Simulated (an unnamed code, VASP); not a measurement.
# TaSe2: VASP beside the unnamed code, part 2 of 2

One calculation is typed for both programs; each brings its own data sets. How far apart do they land? Of the first pair: The structure shown is the start of the unnamed-code relaxation below; VASP solves that cell, so the two are compared at the walk's first step.

VASP 6.6.1 and the unnamed code.

So far: The starting structure; the unnamed code: relaxation, PBEsol with D3(BJ).

**3. VASP: single point, PBEsol with D3(BJ), start cell, pair 1**

Level of this step: PBEsol with D3(BJ), spin-polarised from a ferromagnetic start; plane waves and PAW (Se, Ta_pv) (VASP).

The same cell, functional, mesh and smearing now go to VASP, with its own data sets.

Lines of VASP's logs that name or quote its potential files are left out.

The input, INCAR:

```
SYSTEM = TaSe2
PREC = Accurate
ENCUT = 400
EDIFF = 1E-06
NELM = 200
ISMEAR = -1
SIGMA = 0.02
LREAL = .FALSE.
ALGO = Normal
GGA = PS
IVDW = 12
NBANDS = 20
ISPIN = 2
MAGMOM = -0.01 -0.01 -0.05
LASPH = .TRUE.
LMAXMIX = 4
LORBIT = 11
LWAVE = .FALSE.
LCHARG = .FALSE.
ISIF = 2
GGA_COMPAT = .FALSE.
```

The input, POSCAR:

```
TaSe2
1.0
    3.4403540000      0.0000000000      0.0000000000
    1.7394760000      2.9682080000      0.0000000000
    0.0000000000      0.0000000000     18.3283880000
Se Ta
2 1
Direct
    0.8340003071      0.8339998410      0.5907987107
    0.8340003071      0.8339998410      0.4092012893
    0.5000000000      0.5000000000      0.5000000000
```

The input, KPOINTS:

```
Automatic mesh
0
Gamma
8 8 1
0 0 0
```

PAW data sets: Se and Ta_pv (PBE family, release 64).

Command:

```sh
> mpirun -np 1 vasp_std
```

Numbers of over 12 decimals in the logs are rounded to 6 here.

What it wrote:

```text
[banner, memory and clock lines left out]
running    1 mpi-ranks, on    1 nodes
 distrk:  each k-point on    1 cores,    1 groups
 distr:  one band on    1 cores,    1 groups

 POSCAR found type information on POSCAR SeTa
 POSCAR found :  2 types and       3 ions
|                                                                             |
|               ----> ADVICE to this user running VASP <----                  |
|                                                                             |
|     You enforced a specific xc type in the INCAR file but a different       |
|     [... a line on the potential file left out ...]
|     I HOPE YOU KNOW WHAT YOU ARE DOING!                                     |
|                                                                             |

 LDA part: xc-table for (Slater+PW92), standard interpolation
 POSCAR, INCAR and KPOINTS ok, starting setup
 FFT: planning ... GRIDC
 FFT: planning ... GRID_SOFT
 FFT: planning ... GRID
 WAVECAR not read
 entering main loop
       N       E                     dE             d eps       ncg     rms          rms(c)
DAV:   1     0.107189410977E+03    0.10719E+03   -0.94862E+03  2024   0.715E+02
DAV:   2    -0.141557533629E+02   -0.12135E+03   -0.11867E+03  2196   0.175E+02
DAV:   3    -0.236798758044E+02   -0.95241E+01   -0.94442E+01  2356   0.462E+01
DAV:   4    -0.238194664155E+02   -0.13959E+00   -0.13930E+00  2132   0.633E+00
DAV:   5    -0.238218269746E+02   -0.23606E-02   -0.23604E-02  2296   0.799E-01    0.158E+01
DAV:   6    -0.228398345533E+02    0.98199E+00   -0.44994E+00  1868   0.108E+01    0.711E+00
DAV:   7    -0.227073592458E+02    0.13248E+00   -0.94761E-01  1816   0.442E+00    0.266E+00
DAV:   8    -0.226729984217E+02    0.34361E-01   -0.18620E-01  2084   0.225E+00    0.424E-01
DAV:   9    -0.226709632406E+02    0.20352E-02   -0.93150E-03  2076   0.541E-01    0.193E-01
DAV:  10    -0.226702183793E+02    0.74486E-03   -0.24774E-03  2120   0.268E-01    0.877E-02
DAV:  11    -0.226700212144E+02    0.19716E-03   -0.13306E-04  2100   0.655E-02    0.681E-02
DAV:  12    -0.226700644494E+02   -0.43235E-04   -0.13189E-04  2076   0.526E-02    0.397E-02
DAV:  13    -0.226701859875E+02   -0.12154E-03   -0.21528E-04  1980   0.576E-02    0.270E-02
DAV:  14    -0.226703326934E+02   -0.14671E-03   -0.13809E-05  2116   0.176E-02    0.222E-02
DAV:  15    -0.226706633214E+02   -0.33063E-03   -0.71586E-05  2068   0.339E-02    0.161E-02
DAV:  16    -0.226706705083E+02   -0.71868E-05   -0.16642E-05  2140   0.124E-02    0.126E-02
DAV:  17    -0.226707372604E+02   -0.66752E-04   -0.14915E-05  2132   0.153E-02    0.129E-02
DAV:  18    -0.226708420154E+02   -0.10475E-03   -0.11369E-05  1920   0.143E-02    0.551E-03
DAV:  19    -0.226708874927E+02   -0.45477E-04   -0.26314E-06  1916   0.659E-03    0.386E-03
DAV:  20    -0.226709550804E+02   -0.67588E-04   -0.96874E-06  2116   0.915E-03    0.172E-03
DAV:  21    -0.226709646681E+02   -0.95877E-05   -0.25693E-07  1880   0.201E-03    0.144E-03
DAV:  22    -0.226709677997E+02   -0.31316E-05   -0.41368E-07  1832   0.210E-03    0.715E-04
DAV:  23    -0.226709676640E+02    0.13570E-06   -0.32142E-07  1840   0.138E-03
   1 F= -.23481496E+02 E0= -.23479689E+02  d E =-.361428E-02  mag=    -0.1378
```

Hardware: 1 MPI rank of Intel Xeon 6975P-C (Granite Rapids), shared host.

OUTCAR, selected parts (step 3):

```text
ion  position               nearest neighbor table
   1  0.834  0.834  0.591-   3 2.58   3 2.58   3 2.60
   2  0.834  0.834  0.409-   3 2.58   3 2.58   3 2.60
   3  0.500  0.500  0.500-   1 2.58   2 2.58   1 2.58   2 2.58   1 2.60   2 2.60

  LATTYP: Found a base centered orthorhombic cell.
 ALAT       =     3.4210005411
 B/A-ratio  =     1.7451034351
 C/A-ratio  =     5.3576103774

 Subroutine GETGRP returns: Found  4 space group operations
 (whereof  4 operations were pure point group operations)

The static configuration has the point symmetry C_2v.

 Found     21 irreducible k-points:

   k-points           NKPTS =     21   k-points in BZ     NKDIM =     21   number of bands    NBANDS=     20

   dimension x,y,z NGX =    24 NGY =   24 NGZ =  120
   dimension x,y,z NGXF=    48 NGYF=   48 NGZF=  240

   ENCUT  =  400.0 eV  29.40 Ry    5.42 a.u.   5.61  5.61 29.89*2*pi/ulx,y,z

   NELECT =      23.0000    total number of electrons

 k-points in reciprocal lattice and weights: Automatic mesh
   0.00000000  0.00000000  0.00000000       0.016
   0.12500000  0.00000000  0.00000000       0.062
   0.25000000  0.00000000  0.00000000       0.062
   0.37500000  0.00000000  0.00000000       0.062
   0.50000000  0.00000000  0.00000000       0.031
   0.12500000  0.12500000  0.00000000       0.031
   0.25000000  0.12500000  0.00000000       0.062
   0.37500000  0.12500000  0.00000000       0.062
   0.50000000  0.12500000  0.00000000       0.062
[...]
-0.37500000  0.37500000  0.00000000       0.031
   0.50000000  0.50000000  0.00000000       0.016

 average (electrostatic) potential at core
       1 -59.7946       2 -59.7946       3 -44.7553

 E-fermi :  -2.1515

 spin component 1
 k-point     1 :       0.0000    0.0000    0.0000
  band No.  band energies     occupation
    ...
      7      -4.1108      1.00000
      8      -4.0225      1.00000
      9      -3.7124      1.00000
     10      -2.9706      1.00000
     11      -2.9702      1.00000
     12      -1.4264      0.00000
     13       1.1083      0.00000
     14       1.2081      0.00000
     15       1.2794      0.00000
     16       1.3251      0.00000
    ...

 k-point     2 :       0.1250    0.0000    0.0000
  band No.  band energies     occupation
    ...
      7      -4.7407      1.00000
      8      -4.1884      1.00000
      9      -3.9106      1.00000
     10      -3.3252      1.00000
     11      -2.9981      1.00000
     12      -1.5866      0.00000
     13       0.7767      0.00000
     14       0.9246      0.00000
     15       1.0945      0.00000
     16       1.5496      0.00000
    ...

 k-point     3 :       0.2500    0.0000    0.0000
  band No.  band energies     occupation
    ...
      8      -5.1604      1.00000
      9      -3.9797      1.00000
     10      -3.4979      1.00000
     11      -3.3436      1.00000
     12      -2.2069      0.94099
     13       0.6288      0.00000
     14       0.8386      0.00000
     15       1.2053      0.00000
     16       2.2775      0.00000
     17       3.7400      0.00000
    ...

 k-point     4 :       0.3750    0.0000    0.0000
  band No.  band energies     occupation
    ...
      8      -5.9250      1.00000
      9      -4.4839      1.00000
     10      -3.5891      1.00000
     11      -3.1420      1.00000
     12      -2.5936      1.00000
     13       0.9283      0.00000
     14       1.0459      0.00000
     15       1.7960      0.00000
     16       2.7490      0.00000
     17       3.5858      0.00000
    ...

 k-point     5 :       0.5000    0.0000    0.0000
  band No.  band energies     occupation
    ...
      8      -5.7560      1.00000
      9      -4.6658      1.00000
     10      -3.6512      1.00000
     11      -3.0249      1.00000
     12      -2.4715      1.00000
     13       1.1073      0.00000
     14       1.4499      0.00000
     15       2.0170      0.00000
     16       2.5674      0.00000
     17       2.8879      0.00000
    ...

 k-point     6 :       0.1250    0.1250    0.0000
  band No.  band energies     occupation
    ...
      7      -4.7866      1.00000
      8      -4.1880      1.00000
      9      -3.8473      1.00000
     10      -3.3078      1.00000
     11      -3.0132      1.00000
     12      -1.5930      0.00000
     13       0.7460      0.00000
     14       0.8954      0.00000
     15       1.1338      0.00000
     16       1.6057      0.00000
    ...

 Edisp (eV)   -0.81053

  Total      -1.25258    -1.03189    -0.04575    -0.18829     0.00000     0.00000
  in kB     -10.72246    -8.83325    -0.39160    -1.61185     0.00000     0.00000
  external pressure =       -6.65 kB  Pullay stress =        0.00 kB

  energy-cutoff  :      400.00
  volume of cell :      187.16
      direct lattice vectors                 reciprocal lattice vectors
     3.440354000  0.000000000  0.000000000     0.290667763 -0.170341700  0.000000000
     1.739476000  2.968208000  0.000000000     0.000000000  0.336903613  0.000000000
     0.000000000  0.000000000 18.328388000     0.000000000  0.000000000  0.054560172

 POSITION                                       TOTAL-FORCE (eV/Angst)
 -----------------------------------------------------------------------------------
      4.31998      2.47549     10.82839        -0.044799     -0.025671     -0.002249
      4.31998      2.47549      7.50000        -0.044799     -0.025671      0.002249
      2.58991      1.48410      9.16419         0.089597      0.051342      0.000000
 -----------------------------------------------------------------------------------
    total drift:                               -0.000133      0.000568      0.000000

  FREE ENERGIE OF THE ION-ELECTRON SYSTEM (eV)
  ---------------------------------------------------
  free  energy   TOTEN  =       -23.4814961641 eV

  energy  without entropy=      -23.4778818821  energy(sigma->0) =      -23.47968902

 total charge
# of ion       s       p       d       tot
------------------------------------------
    1        1.470   2.371   0.054   3.894
    2        1.470   2.371   0.054   3.894
    3        0.291   6.186   2.315   8.792
--------------------------------------------------
tot          3.231  10.928   2.422  16.581

 magnetization (x)
# of ion       s       p       d       tot
------------------------------------------
    1       -0.000  -0.007  -0.001  -0.008
    2       -0.000  -0.007  -0.001  -0.008
    3       -0.001  -0.004  -0.064  -0.069
--------------------------------------------------
tot         -0.001  -0.018  -0.066  -0.085

[... 6 further parts left out ...]
```

**4. Differences**

Known differences besides the potentials themselves: VASP starts from the moments at which the unnamed code ended; the data sets hold 45 valence electrons in the unnamed code (on its default PAW (the set named soft_2) files) and 23 in VASP; the cutoff is 420 eV in the unnamed code and 400 eV in VASP; the unnamed code makes its cores anew for this functional, VASP keeps those of its PBE data sets. Total energies have different zeros and are not compared.

Forces (eV/Å; atoms numbered as in POSCAR):

| atom | unnamed code x, y, z | VASP x, y, z |
| --- | --- | --- |
| Se1 | -0.044, -0.025, -0.048 | -0.045, -0.026, -0.002 |
| Se2 | -0.044, -0.025, 0.048 | -0.045, -0.026, 0.002 |
| Ta3 | 0.089, 0.051, 0.000 | 0.090, 0.051, 0.000 |

The forces differ by 22 meV/Å r.m.s., which is 51.7 % of the r.m.s. force of 0.042 eV/Å (both taken over all components). Moments aren't recorded for both runs of this pair, so they may hold unlike magnetic states. Where the cell holds vacuum, a pressure given here is an average over it and none of the material.

**5. The unnamed code: relaxation, PBEsol with D3(BJ)**

This run makes the geometry at which the two programs are then compared.

The structure compared here is the end of the unnamed-code relaxation.

This is the run of step 2 again, met here at its other cell.

**6. VASP: single point, PBEsol with D3(BJ), cell relaxed in part, pair 2**

The same cell, functional, mesh and smearing now go to VASP, with its own data sets.

INCAR, as its differences from that of step 3:

```diff
@@ -2,3 +2,3 @@
 PREC = Accurate
-ENCUT = 400
+ENCUT = 500
 EDIFF = 1E-06
```

The input, POSCAR:

```
TaSe2
1.0
    3.3890469311     -0.0102612908      0.0000000000
    1.7046820950      2.9291301354      0.0000000000
    0.0000000000      0.0000000000     18.3283883400
Se Ta
2 1
Direct
    0.8337272495      0.8337272495      0.5914413257
    0.8337272495      0.8337272495      0.4085586743
    0.5005455011      0.5005455011      0.5000000000
```

KPOINTS is that of step 3.

Command:

```sh
> mpirun -np 1 vasp_std
```

What it wrote:

```text
[banner, memory and clock lines left out]
running    1 mpi-ranks, on    1 nodes
[...]
[... a notice as in an earlier step ...]

 LDA part: xc-table for (Slater+PW92), standard interpolation
 POSCAR, INCAR and KPOINTS ok, starting setup
[...]
entering main loop
       N       E                     dE             d eps       ncg     rms          rms(c)
DAV:   1     0.121326852312E+03    0.12133E+03   -0.10152E+04  2008   0.847E+02
DAV:   2    -0.128198522633E+02   -0.13415E+03   -0.13068E+03  2212   0.188E+02
DAV:   3    -0.235798608777E+02   -0.10760E+02   -0.10594E+02  2312   0.504E+01
DAV:   4    -0.237549396436E+02   -0.17508E+00   -0.17478E+00  2148   0.717E+00
[...]
DAV:  22    -0.226658486268E+02   -0.30382E-05   -0.25355E-07  1808   0.141E-03    0.386E-04
DAV:  23    -0.226658519025E+02   -0.32757E-05   -0.14385E-07  1808   0.880E-04    0.291E-04
DAV:  24    -0.226658519820E+02   -0.79526E-07   -0.15231E-08  1488   0.369E-04
   1 F= -.23497321E+02 E0= -.23495518E+02  d E =-.360547E-02  mag=    -0.1266
```

OUTCAR, selected parts (step 6):

```text
 Edisp (eV)   -0.83147

  Total       0.10868     0.11612     0.10275    -0.00635     0.00000     0.00000
  in kB       0.95536     1.02075     0.90319    -0.05578     0.00000     0.00000
  external pressure =        0.96 kB  Pullay stress =        0.00 kB

 POSITION                                       TOTAL-FORCE (eV/Angst)
 -----------------------------------------------------------------------------------
      4.24678      2.43354     10.84017         0.003887      0.002228      0.037471
      4.24678      2.43354      7.48822         0.003887      0.002228     -0.037471
      2.54964      1.46103      9.16419        -0.007775     -0.004455      0.000000
 -----------------------------------------------------------------------------------
    total drift:                                0.000034      0.000019     -0.000000

  FREE ENERGIE OF THE ION-ELECTRON SYSTEM (eV)
  ---------------------------------------------------
  free  energy   TOTEN  =       -23.4973205844 eV

  energy  without entropy=      -23.4937151189  energy(sigma->0) =      -23.49551785

 magnetization (x)
# of ion       s       p       d       tot
------------------------------------------
    1       -0.000  -0.008  -0.001  -0.009
    2       -0.000  -0.008  -0.001  -0.009
    3       -0.001  -0.003  -0.056  -0.060
--------------------------------------------------
tot         -0.001  -0.020  -0.057  -0.079

[... 1 part as in an earlier step ...]

[... 2 further parts left out ...]
[key lines of the parts left out:]
E-fermi :  -2.0252
```

**7. Side by side**

What differs besides the data sets and the points named for the pairs above, as far as they apply: the data sets hold 45 valence electrons in the unnamed code (on its default PAW (the set named soft_2) files) and 23 in VASP; the cutoff is 420 eV in the unnamed code and 500 eV in VASP; the unnamed code's pressure holds a Pulay correction, VASP's none; site moments are counted in spheres of each program's own size. Total energies have different zeros and are not compared.

The two programs side by side:

| quantity | unnamed code | VASP | difference |
| --- | --- | --- | --- |
| pressure (GPa) | -0.02 | 0.10 | -0.11 |
| total moment (μB) | -0.13 | -0.13 | 0.00 |
| moment on Ta3 (μB) | -0.05 | -0.06 | +0.01 |

The largest component of a force difference here is 50 meV/Å. Where the cell holds vacuum, a pressure given here is an average over it and none of the material.

**8. Results**

| Property | Result |
| --- | --- |
| r.m.s. force difference (single point, PBEsol with D3(BJ), start cell, pair 1) | 22 meV/Å |
| r.m.s. force difference (single point, PBEsol with D3(BJ), cell relaxed in part, pair 2) | 23 meV/Å |

**Reading.** The r.m.s. force difference is 23 meV/Å (single point, PBEsol with D3(BJ), cell relaxed in part, pair 2), beyond the 12 meV/Å picked in this series as the mark of a large difference. The data sets hold unlike numbers of valence electrons (45 in the unnamed code and 23 in VASP), so part of the differences may come from the potentials. What causes the difference of the single point, PBEsol with D3(BJ), start cell, pair 1 pair stays open here. What causes the difference of the single point, PBEsol with D3(BJ), cell relaxed in part, pair 2 pair stays open here. How closely two codes agree says nothing of how well the functional describes the real material.

[Lines on the potential files, build, host, timing and source positions are cut from VASP's logs without a mark.]

[Logs are printed without paths, hosts, clocks, repeated set-up lines and the standing remarks that a program may print on its own settings, such as how far it seeks lower states.]

[Hosts, paths, dates, database ids (printed as entryN), source tags and the programs' standing remarks are cut or masked in the printed files.]

[VASP runs that did not converge can be left out without a line of their own.]
